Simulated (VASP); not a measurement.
# BiRh (P6_3/mmc) in VASP: a series of runs

Runs on BiRh. Level: r2SCAN. Tasks: single point.

Program: VASP 6.6.1. These are calculated values, not measurements. Logs are shortened: lines on timing, memory, paths and dates and some standing lists are left out, and cuts for length are marked.

## (1) The cell of the first run

Symmetry: P6_3/mmc, No. 194, hexagonal system. Conventional cell: a = 4.132 Å, b = 4.132 Å, c = 5.694 Å, α = 90.00°, β = 90.00°, γ = 120.00°. Bi (site symmetry -6m2) has 6 Rh at 2.78 Å and 6 Bi at 3.71 Å within 3.8 Å. Within 3.7 Å of Rh (site symmetry -3m) lie 6 Bi at 2.78 Å and 2 Rh at 2.85 Å.

## (2) Single point, r2SCAN

Input file POSCAR:

```
BiRh
1.0
    4.1320977594      0.0000000000      0.0000000000
   -2.0660488797      3.5785016305      0.0000000000
    0.0000000000      0.0000000000      5.6944323900
Bi Rh
2 2
Direct
    0.3333333333      0.6666666667      0.2500000000
    0.6666666667      0.3333333333      0.7500000000
    0.0000000000      0.0000000000      0.0000000000
    0.0000000000      0.0000000000      0.5000000000
```

Input file INCAR.step1:

```
ALGO = Normal ; EDIFF = 1E-4
ENCUT = 520 ; GGA = PE
ISMEAR = -1 ; LASPH = T
LCHARG = F ; LREAL = F
LWAVE = T ; NBANDS = 38
NELM = 100 ; PREC = Accurate
SIGMA = 0.1
```

Input file INCAR.step2:

```
ALGO = Normal ; EDIFF = 1E-6
ENCUT = 520 ; ISIF = 2
ISMEAR = -1 ; ISTART = 1
LASPH = T ; LCHARG = F
LMIXTAU = T ; LREAL = F
LWAVE = F ; METAGGA = R2SCAN
NBANDS = 38 ; NELM = 100
PREC = Accurate ; SIGMA = 0.1
```

Input file KPOINTS:

```
k-points
0
Gamma
  9 9 6
```

Potentials or basis: VASP PAW PBE potentials, release 64 (Bi_d, Rh_pv).

Run with:

```
cat potpaw_PBE.64/Bi_d/POTCAR potpaw_PBE.64/Rh_pv/POTCAR > POTCAR
cp INCAR.step1 INCAR
mpirun -np 1 vasp_std > vasp.out
cp INCAR.step2 INCAR
mpirun -np 1 vasp_std > vasp.out
```

OUTCAR:

```text
EDIFF = 1E-6
   ENCUT = 520
   ISIF = 2
   ISMEAR = -1
   ISTART = 1
   LASPH = T
   LREAL = F
   METAGGA = R2SCAN
   NELM = 100
   PREC = Accurate

 ion  position               nearest neighbor table
   1  0.333  0.667  0.250-   3 2.78   4 2.78   3 2.78   4 2.78   3 2.78   4 2.78   2 3.71   2 3.71
                             2 3.71   2 3.71   2 3.71   2 3.71
   2  0.667  0.333  0.750-   3 2.78   4 2.78   3 2.78   4 2.78   3 2.78   4 2.78   1 3.71   1 3.71
                             1 3.71   1 3.71   1 3.71   1 3.71
   3  0.000  0.000  0.000-   1 2.78   2 2.78   1 2.78   2 2.78   2 2.78   1 2.78   4 2.85   4 2.85

   4  0.000  0.000  0.500-   1 2.78   2 2.78   1 2.78   2 2.78   2 2.78   1 2.78   3 2.85   3 2.85

  LATTYP: Found a hexagonal cell.
 ALAT       =     4.1320977594
 C/A-ratio  =     1.3780972091

  Lattice vectors:

 A1 = (   4.1320977594,   0.0000000000,   0.0000000000)
 A2 = (  -2.0660488797,   3.5785016305,   0.0000000000)
 A3 = (   0.0000000000,   0.0000000000,   5.6944323900)

Analysis of symmetry for initial positions (statically):
=====================================================================
 Subroutine PRICEL returns:
 Original cell was already a primitive cell.

 Routine SETGRP: Setting up the symmetry group for a
 hexagonal supercell.

 Subroutine GETGRP returns: Found 24 space group operations
 (whereof 12 operations were pure point group operations)
 out of a pool of 24 trial point group operations.

The static configuration has the point symmetry D_3d.
 The point group associated with its full space group is D_6h.

Analysis of symmetry for dynamics (positions and initial velocities):
=====================================================================
 Subroutine PRICEL returns:
 Original cell was already a primitive cell.

 Routine SETGRP: Setting up the symmetry group for a
 hexagonal supercell.

 Subroutine GETGRP returns: Found 24 space group operations
 (whereof 12 operations were pure point group operations)
 out of a pool of 24 trial point group operations.

The dynamic configuration has the point symmetry D_3d.
 The point group associated with its full space group is D_6h.

 Subroutine INISYM returns: Found 24 space group operations
 (whereof 12 operations are pure point group operations),
 and found     1 'primitive' translations

----------------------------------------------------------------------------------------

                                     Primitive cell

  volume of cell :      84.2020

  direct lattice vectors                    reciprocal lattice vectors
     4.132097759  0.000000000  0.000000000     0.242007827  0.139723284  0.000000000
    -2.066048880  3.578501630  0.000000000     0.000000000  0.279446568  0.000000000
     0.000000000  0.000000000  5.694432390     0.000000000  0.000000000  0.175610128

  length of vectors
     4.132097759  4.132097759  5.694432390     0.279446568  0.279446568  0.175610128

  position of ions in fractional coordinates (direct lattice)
     0.333333333  0.666666667  0.250000000
     0.666666667  0.333333333  0.750000000
     0.000000000  0.000000000  0.000000000
     0.000000000  0.000000000  0.500000000

  ion indices of the primitive-cell ions
   primitive index   ion index
                 1           1
                 2           2
                 3           3
                 4           4

----------------------------------------------------------------------------------------

 KPOINTS: k-points

Automatic generation of k-mesh.
 Grid dimensions read from file:
 generate k-points for:    9    9    6

 Generating k-lattice:

  Cartesian coordinates                     Fractional coordinates (reciprocal lattice)
     0.026889759  0.015524809  0.000000000     0.111111111 -0.000000000  0.000000000
     0.000000000  0.031049619  0.000000000     0.000000000  0.111111111  0.000000000
     0.000000000  0.000000000  0.029268355     0.000000000  0.000000000  0.166666667

  Length of vectors
     0.031049619  0.031049619  0.029268355

  Shift w.r.t. Gamma in fractional coordinates (k-lattice)
     0.000000000  0.000000000  0.000000000

 Subroutine IBZKPT returns following result:
 ===========================================

 Found     48 irreducible k-points:

 Following reciprocal coordinates:
            Coordinates               Weight
  0.000000  0.000000  0.000000      1.000000
  0.111111  0.000000  0.000000      6.000000
  0.222222  0.000000  0.000000      6.000000
  0.333333  0.000000  0.000000      6.000000
  0.444444  0.000000  0.000000      6.000000
  0.111111  0.111111  0.000000      6.000000
[... 16 lines left out ...]
  0.333333  0.222222  0.166667     24.000000
  0.333333  0.333333  0.166667      4.000000
 [... further k-points ...]
   k-points           NKPTS =     48   k-points in BZ     NKDIM =     48   number of bands    NBANDS=     38
   number of dos      NEDOS =    301   number of ions     NIONS =      4
   total plane-waves  NPLWV =  43008
   dimension x,y,z NGX =    32 NGY =   32 NGZ =   42
   dimension x,y,z NGXF=    64 NGYF=   64 NGZF=   84
   ions per type =               2   2
   NGX,Y,Z   is equivalent  to a cutoff of  12.87, 12.87, 12.26 a.u.
   NGXF,Y,Z  is equivalent  to a cutoff of  25.75, 25.75, 24.52 a.u.
 SYSTEM =  unknown system
   PREC   = accura    normal or accurate (medium, high low for compatibility)
   ISTART =      1    job   : 0-new  1-cont  2-samecut
   ICHARG =      0    charge: 1-file 2-atom 10-const
   ISPIN  =      1    spin polarized calculation?
   LNONCOLLINEAR =      F non collinear calculations
   LSORBIT =      F    spin-orbit coupling
   LASPH  =      T    aspherical Exc in radial PAW
   ENCUT  =  520.0 eV  38.22 Ry    6.18 a.u.   7.68  7.68 10.59*2*pi/ulx,y,z
   NELM   =    100;   NELMIN=  2; NELMDL=  0     # of ELM steps
   EDIFF  = 0.1E-05   stopping-criterion for ELM
   LREAL  =      F    real-space projection
[... 7 lines left out ...]
   TEBEG  =    0.0;   TEEND  =   0.0 temperature during run
   PSTRESS=    0.0 pullay stress
   NELECT =      60.0000    total number of electrons
   NUPDOWN=      -1.0000    fix difference up-down
   EMIN   =  10.00;   EMAX   =-10.00  energy-range for DOS
   EFERMI =   0.00;   METHOD = LEGACY
   ISMEAR =    -1;   SIGMA  =   0.10  broadening in eV -4-tet -1-fermi 0-gaus
   EFERMI_NEDOS =   21; number of points for ismear=-14 and -15
   IALGO  =     38    algorithm
   IMIX   =      4    mixing-type and parameters
     AMIX     =   0.40;   BMIX     =  1.00
     AMIX_MAG =   1.60;   BMIX_MAG =  1.00
  volume/ion in A,a.u.               =      21.05       142.06
  Fermi-wavevector in a.u.,A,eV,Ry     =   1.462237  2.763228 29.091129  2.138138
  Thomas-Fermi vector in A             =   2.578474
   LORBIT       =      0    0 simple, 1 ext, 2 COOP (PROOUT), +10 PAW based schemes
   METAGGA = R2SCAN    functional components
   LHFCALC =     F    Hartree Fock is set to
   AEXX    =    0.0000 exact exchange contribution
   IVDW    =     0    specifies the selected vdW correction
   LEPSILON=     F    determine dielectric tensor
   LRPA    =     F    only Hartree local field effects (RPA)
 non-spin polarized calculation
  energy-cutoff  :      520.00
  volume of cell :       84.20
 maximum number of plane-waves:      2295
 NGX is ok and might be reduce to    32
   NGX = 15   NGY = 15   NGZ = 21

 number of electron      59.9999991 magnetization

 Free energy of the ion-electron system (eV)
  ---------------------------------------------------
  ext. energy  EPLUGINS =         0.00000000
  ---------------------------------------------------
  free energy    TOTEN  =      -166.04984639 eV

  energy without entropy =     -165.97408105  energy(sigma->0) =     -166.01196372

 E-fermi :   9.5520     XC(G=0): -12.6338

 val. band max:        9.5407503269   @ k =   0.3333   0.0000   0.1667
 cond. band min:       9.5844920819   @ k =   0.1111   0.0000   0.5000
 fundamental gap:      0.0437417551
 Fermi energy:         9.5520207163

 k-point     1 :       0.0000    0.0000    0.0000
  band No.  band energies     occupation
      1     -38.0259      2.00000
      2     -37.8276      2.00000
      3     -37.8276      2.00000
      4     -37.8022      2.00000
      5     -37.8022      2.00000
      6     -37.7811      2.00000
[... 30 lines left out ...]
     37      16.6778      0.00000
     38      16.6778      0.00000

 k-point     2 :       0.1111    0.0000    0.0000
  band No.  band energies     occupation
      1     -38.0257      2.00000
      2     -37.8282      2.00000
      3     -37.8277      2.00000
      4     -37.8026      2.00000
      5     -37.8024      2.00000
      6     -37.7811      2.00000
[... 30 lines left out ...]
     37      16.7159      0.00000
     38      17.3483      0.00000

 k-point     3 :       0.2222    0.0000    0.0000
  band No.  band energies     occupation
      1     -38.0254      2.00000
      2     -37.8297      2.00000
      3     -37.8279      2.00000
      4     -37.8036      2.00000
      5     -37.8028      2.00000
      6     -37.7812      2.00000
[... 30 lines left out ...]
     37      17.0005      0.00000
     38      17.7086      0.00000

 k-point     4 :       0.3333    0.0000    0.0000
  band No.  band energies     occupation
      1     -38.0250      2.00000
      2     -37.8314      2.00000
      3     -37.8282      2.00000
      4     -37.8048      2.00000
      5     -37.8033      2.00000
      6     -37.7812      2.00000
[... 30 lines left out ...]
     37      16.8405      0.00000
     38      16.9947      0.00000
[... 703 lines left out ...]
      4     -37.8067      2.00000
      5     -37.8055      2.00000
      6     -37.7978      2.00000
[... 30 lines left out ...]
     37      17.5339      0.00000
     38      18.1369      0.00000

 k-point    23 :       0.3333    0.2222    0.1667
  band No.  band energies     occupation
      1     -38.0085      2.00000
      2     -37.8300      2.00000
      3     -37.8280      2.00000
      4     -37.8071      2.00000
      5     -37.8060      2.00000
      6     -37.7978      2.00000
[... 30 lines left out ...]
     37      18.1768      0.00000
     38      19.1973      0.00000

 k-point    24 :       0.3333    0.3333    0.1667
  band No.  band energies     occupation
      1     -38.0085      2.00000
      2     -37.8292      2.00000
      3     -37.8292      2.00000
      4     -37.8067      2.00000
      5     -37.8067      2.00000
      6     -37.7978      2.00000
[... 30 lines left out ...]
     37      19.3495      0.00000
     38      19.3495      0.00000

 [... further k-points ...]

------------------------ aborting loop because EDIFF is reached ----------------------------------------

  FORCE on cell =-STRESS in cart. coord.  units (eV):
  Direction    XX          YY          ZZ          XY          YZ          ZX
  --------------------------------------------------------------------------------------
  -------------------------------------------------------------------------------------
  Total        0.2028601      0.2028601      0.1917332     -0.0000000      0.0000000      0.0000000
  in kB        3.8599793      3.8599793      3.6482591     -0.0000000      0.0000000      0.0000000
  external PRESSURE =       3.7894059 kB  Pullay stress =       0.0000000 kB

 VOLUME and BASIS-vectors are now :
 -----------------------------------------------------------------------------
  energy-cutoff  :      520.00
  volume of cell :       84.20
      direct lattice vectors                 reciprocal lattice vectors
     4.132097759  0.000000000  0.000000000     0.242007827  0.139723284  0.000000000
    -2.066048880  3.578501630  0.000000000     0.000000000  0.279446568  0.000000000
     0.000000000  0.000000000  5.694432390     0.000000000  0.000000000  0.175610128

 POSITION                                       TOTAL-FORCE (eV/Angst)
 -----------------------------------------------------------------------------------
     -0.00000      2.38567      1.42361         0.000000      0.000000      0.000000
      2.06605      1.19283      4.27082        -0.000000      0.000000      0.000000
      0.00000      0.00000      0.00000        -0.000000      0.000000      0.000000
      0.00000      0.00000      2.84722        -0.000000      0.000000      0.000000
 -----------------------------------------------------------------------------------
    total drift:                                0.000000     -0.000000      0.000000

  FREE ENERGIE OF THE ION-ELECTRON SYSTEM (eV)
  ---------------------------------------------------
  free  energy   TOTEN  =      -166.0498463937 eV

  energy  without entropy=     -165.9740810544  energy(sigma->0) =     -166.01196372
```

It took 3.4 min on 1 thread of Intel Xeon 6975P-C (Granite Rapids), shared host; peak memory 0.29 GiB.

What came out:

```
Free energy            : -166.0498 eV
Pressure               : 0.4 GPa
Band gap on the k mesh : zero (bands 30 and 31 overlap by 2.73 eV)
```

Caveat: the PAW data sets were made with another functional, which shifts forces and pressure a little; spin-orbit coupling is left out, which moves the levels of the heavy elements.

(Continued in part 2 of 3.)

The gap in the log of VASP goes by the Fermi energy; the results here count the filled bands.